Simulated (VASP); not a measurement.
# NbRu in VASP: further runs, part 2 of 3

VASP 6.6.1.

### 3 Single point, PBEsol (strain +0.025 along x and y, -0.050 along z)

Input file INCAR:

```
SYSTEM = NbRu
PREC = Accurate
ENCUT = 520
EDIFF = 1E-6
ISMEAR = 0
SIGMA = 0.15
LREAL = .FALSE.
LASPH = .TRUE.
NELM = 100
ALGO = Fast
ISIF = 2
LWAVE = .FALSE.
LCHARG = .FALSE.
GGA = PS
NBANDS = 20
```

Input file KPOINTS:

```
Automatic mesh
0
G
  16 16 16
  0 0 0
```

Input file POSCAR:

```
NbRu
1.0
    3.2636000000      0.0000000000      0.0000000000
    0.0000000000      3.2636000000      0.0000000000
    0.0000000000      0.0000000000      3.0248000000
Nb Ru
1 1
Direct
    0.0000000000      0.0000000000      0.0000000000
    0.5000000000      0.5000000000      0.5000000000
```

Potentials or basis: VASP PAW PBE potentials, release 64 (Nb_sv, Ru_pv).

On the command line:

```bash
$ cat potpaw_PBE.64/Nb_sv/POTCAR potpaw_PBE.64/Ru_pv/POTCAR > POTCAR
$ mpirun -np 1 vasp_std > vasp.out
```

OUTCAR:

```text
SYSTEM = NbRu
   PREC = Accurate
   ENCUT = 520
   EDIFF = 1E-6
   ISMEAR = 0
   LREAL = .FALSE.
   LASPH = .TRUE.
   NELM = 100
   ISIF = 2
   GGA = PS

 ion  position               nearest neighbor table
   1  0.000  0.000  0.000-   2 2.76   2 2.76   2 2.76   2 2.76   2 2.76   2 2.76   2 2.76   2 2.76

   2  0.500  0.500  0.500-   1 2.76   1 2.76   1 2.76   1 2.76   1 2.76   1 2.76   1 2.76   1 2.76

  LATTYP: Found a simple tetragonal cell.
 ALAT       =     3.2636000000
 C/A-ratio  =     0.9268292683

  Lattice vectors:

 A1 = (   3.2636000000,   0.0000000000,   0.0000000000)
 A2 = (   0.0000000000,   3.2636000000,   0.0000000000)
 A3 = (   0.0000000000,   0.0000000000,   3.0248000000)

Analysis of symmetry for initial positions (statically):
=====================================================================
 Subroutine PRICEL returns:
 Original cell was already a primitive cell.

 Routine SETGRP: Setting up the symmetry group for a
 simple tetragonal supercell.

 Subroutine GETGRP returns: Found 16 space group operations
 (whereof 16 operations were pure point group operations)
 out of a pool of 16 trial point group operations.

The static configuration has the point symmetry D_4h.

Analysis of symmetry for dynamics (positions and initial velocities):
=====================================================================
 Subroutine PRICEL returns:
 Original cell was already a primitive cell.

 Routine SETGRP: Setting up the symmetry group for a
 simple tetragonal supercell.

 Subroutine GETGRP returns: Found 16 space group operations
 (whereof 16 operations were pure point group operations)
 out of a pool of 16 trial point group operations.

The dynamic configuration has the point symmetry D_4h.

 Subroutine INISYM returns: Found 16 space group operations
 (whereof 16 operations are pure point group operations),
 and found     1 'primitive' translations

----------------------------------------------------------------------------------------

                                     Primitive cell

  volume of cell :      32.2174

  direct lattice vectors                    reciprocal lattice vectors
     3.263600000  0.000000000  0.000000000     0.306410099  0.000000000  0.000000000
     0.000000000  3.263600000  0.000000000     0.000000000  0.306410099  0.000000000
     0.000000000  0.000000000  3.024800000     0.000000000  0.000000000  0.330600370

  length of vectors
     3.263600000  3.263600000  3.024800000     0.306410099  0.306410099  0.330600370

  position of ions in fractional coordinates (direct lattice)
     0.000000000  0.000000000  0.000000000
     0.500000000  0.500000000  0.500000000

  ion indices of the primitive-cell ions
   primitive index   ion index
                 1           1
                 2           2

----------------------------------------------------------------------------------------

 KPOINTS: Automatic mesh

Automatic generation of k-mesh.
 Grid dimensions read from file:
 generate k-points for:   16   16   16

 Generating k-lattice:

  Cartesian coordinates                     Fractional coordinates (reciprocal lattice)
     0.019150631  0.000000000  0.000000000     0.062500000  0.000000000  0.000000000
     0.000000000  0.019150631  0.000000000     0.000000000  0.062500000  0.000000000
     0.000000000  0.000000000  0.020662523     0.000000000  0.000000000  0.062500000

  Length of vectors
     0.019150631  0.019150631  0.020662523

  Shift w.r.t. Gamma in fractional coordinates (k-lattice)
     0.000000000  0.000000000  0.000000000

 Subroutine IBZKPT returns following result:
 ===========================================

 Found    405 irreducible k-points:

 Following reciprocal coordinates:
            Coordinates               Weight
  0.000000  0.000000  0.000000      1.000000
  0.062500  0.000000  0.000000      4.000000
  0.125000  0.000000  0.000000      4.000000
  0.187500  0.000000  0.000000      4.000000
  0.250000  0.000000  0.000000      4.000000
  0.312500  0.000000  0.000000      4.000000
[... 16 lines left out ...]
  0.437500  0.125000  0.000000      8.000000
  0.500000  0.125000  0.000000      4.000000
 [... further k-points ...]
   k-points           NKPTS =    405   k-points in BZ     NKDIM =    405   number of bands    NBANDS=     20
   number of dos      NEDOS =    301   number of ions     NIONS =      2
   total plane-waves  NPLWV =  13824
   dimension x,y,z NGX =    24 NGY =   24 NGZ =   24
   dimension x,y,z NGXF=    48 NGYF=   48 NGZF=   48
   ions per type =               1   1
   NGX,Y,Z   is equivalent  to a cutoff of  12.23, 12.23, 13.19 a.u.
   NGXF,Y,Z  is equivalent  to a cutoff of  24.45, 24.45, 26.38 a.u.
 SYSTEM =  NbRu
   PREC   = accura    normal or accurate (medium, high low for compatibility)
   ISTART =      0    job   : 0-new  1-cont  2-samecut
   ICHARG =      2    charge: 1-file 2-atom 10-const
   ISPIN  =      1    spin polarized calculation?
   LNONCOLLINEAR =      F non collinear calculations
   LSORBIT =      F    spin-orbit coupling
   LASPH  =      T    aspherical Exc in radial PAW
   ENCUT  =  520.0 eV  38.22 Ry    6.18 a.u.   6.07  6.07  5.62*2*pi/ulx,y,z
   NELM   =    100;   NELMIN=  2; NELMDL= -5     # of ELM steps
   EDIFF  = 0.1E-05   stopping-criterion for ELM
   LREAL  =      F    real-space projection
   EDIFFG = 0.1E-04   stopping-criterion for IOM
   NSW    =      0    number of steps for IOM
   IBRION =     -1    ionic relax: 0-MD 1-quasi-New 2-CG
   NFREE  =      0    steps in history (QN), initial steepest desc. (CG)
   ISIF   =      2    stress and relaxation
   ISYM   =      2    0-nonsym 1-usesym 2-fastsym
   POTIM  = 0.5000    time-step for ionic-motion
   TEBEG  =    0.0;   TEEND  =   0.0 temperature during run
   PSTRESS=    0.0 pullay stress
   NELECT =      27.0000    total number of electrons
   NUPDOWN=      -1.0000    fix difference up-down
   EMIN   =  10.00;   EMAX   =-10.00  energy-range for DOS
   EFERMI =   0.00;   METHOD = LEGACY
   ISMEAR =     0;   SIGMA  =   0.15  broadening in eV -4-tet -1-fermi 0-gaus
   EFERMI_NEDOS =   21; number of points for ismear=-14 and -15
   IALGO  =     68    algorithm
   IMIX   =      4    mixing-type and parameters
     AMIX     =   0.40;   BMIX     =  1.00
     AMIX_MAG =   1.60;   BMIX_MAG =  1.00
  volume/ion in A,a.u.               =      16.11       108.71
  Fermi-wavevector in a.u.,A,eV,Ry     =   1.543474  2.916742 32.413312  2.382311
  Thomas-Fermi vector in A             =   2.649132
   LORBIT       =      0    0 simple, 1 ext, 2 COOP (PROOUT), +10 PAW based schemes
   GGA     = PS    functional components
   LHFCALC =     F    Hartree Fock is set to
   AEXX    =    0.0000 exact exchange contribution
   IVDW    =     0    specifies the selected vdW correction
   LEPSILON=     F    determine dielectric tensor
   LRPA    =     F    only Hartree local field effects (RPA)
 non-spin polarized calculation
 RMM-DIIS sequential band-by-band and
 Gauss-broadening in eV      SIGMA  =   0.15
  energy-cutoff  :      520.00
  volume of cell :       32.22
 maximum number of plane-waves:       888
   NGX = 13   NGY = 13   NGZ = 11

 number of electron      27.0000002 magnetization

 Free energy of the ion-electron system (eV)
  ---------------------------------------------------
  ext. energy  EPLUGINS =         0.00000000
  ---------------------------------------------------
  free energy    TOTEN  =       -21.41250933 eV

  energy without entropy =      -21.38086966  energy(sigma->0) =      -21.39668949

 E-fermi :  12.0880     XC(G=0): -13.2409

 val. band max:       12.0796333877   @ k =   0.5000   0.2500   0.1250
 cond. band min:      12.0891197285   @ k =   0.5000   0.1250   0.3750
 fundamental gap:      0.0094863409
 Fermi energy:        12.0880496788

 k-point     1 :       0.0000    0.0000    0.0000
  band No.  band energies     occupation
      1     -43.3102      2.00000
      2     -30.8032      2.00000
      3     -30.8032      2.00000
      4     -30.7006      2.00000
      5     -19.2373      2.00000
      6     -19.2373      2.00000
[... 12 lines left out ...]
     19      19.8401      0.00000
     20      19.8401      0.00000
[... 507 lines left out ...]
 k-point    24 :       0.5000    0.1250    0.0000
  band No.  band energies     occupation
      1     -43.2889      2.00000
      2     -30.8659      2.00000
      3     -30.8036      2.00000
      4     -30.6893      2.00000
      5     -19.5454      2.00000
      6     -19.2766      2.00000
[... 12 lines left out ...]
     19      15.8188      0.00000
     20      25.2962      0.00000

 [... further k-points ...]

------------------------ aborting loop because EDIFF is reached ----------------------------------------

  FORCE on cell =-STRESS in cart. coord.  units (eV):
  Direction    XX          YY          ZZ          XY          YZ          ZX
  --------------------------------------------------------------------------------------
  -------------------------------------------------------------------------------------
  Total       -2.0227980     -2.0227980     -1.7013911      0.0000000      0.0000000     -0.0000000
  in kB     -100.5941151   -100.5941151    -84.6104920      0.0000000      0.0000000     -0.0000000
  external PRESSURE =     -95.2662407 kB  Pullay stress =       0.0000000 kB

 VOLUME and BASIS-vectors are now :
 -----------------------------------------------------------------------------
  energy-cutoff  :      520.00
  volume of cell :       32.22
      direct lattice vectors                 reciprocal lattice vectors
     3.263600000  0.000000000  0.000000000     0.306410099  0.000000000  0.000000000
     0.000000000  3.263600000  0.000000000     0.000000000  0.306410099  0.000000000
     0.000000000  0.000000000  3.024800000     0.000000000  0.000000000  0.330600370

 POSITION                                       TOTAL-FORCE (eV/Angst)
 -----------------------------------------------------------------------------------
      0.00000      0.00000      0.00000         0.000000      0.000000      0.000000
      1.63180      1.63180      1.51240         0.000000      0.000000      0.000000
 -----------------------------------------------------------------------------------
    total drift:                                0.000000     -0.000000     -0.000000

  FREE ENERGIE OF THE ION-ELECTRON SYSTEM (eV)
  ---------------------------------------------------
  free  energy   TOTEN  =       -21.4125093308 eV

  energy  without entropy=      -21.3808696581  energy(sigma->0) =      -21.39668949
```

It took 1.8 min on 1 thread of Intel Xeon 6975P-C (Granite Rapids), shared host; peak memory 0.35 GiB.

What came out:

| Property | Result |
| --- | --- |
| Free energy | -21.4125 eV |
| Pressure | -9.5 GPa |
| Band gap on the k mesh | zero (an odd number of electrons rules out a gap without spin polarisation) |

Caveat: the cell differs from its parent crystal (strain +0.025 along x and y, -0.050 along z); the cell stands under tension; the PAW data sets were made with another functional, which shifts forces and pressure a little.

[end of part 2 of 3]
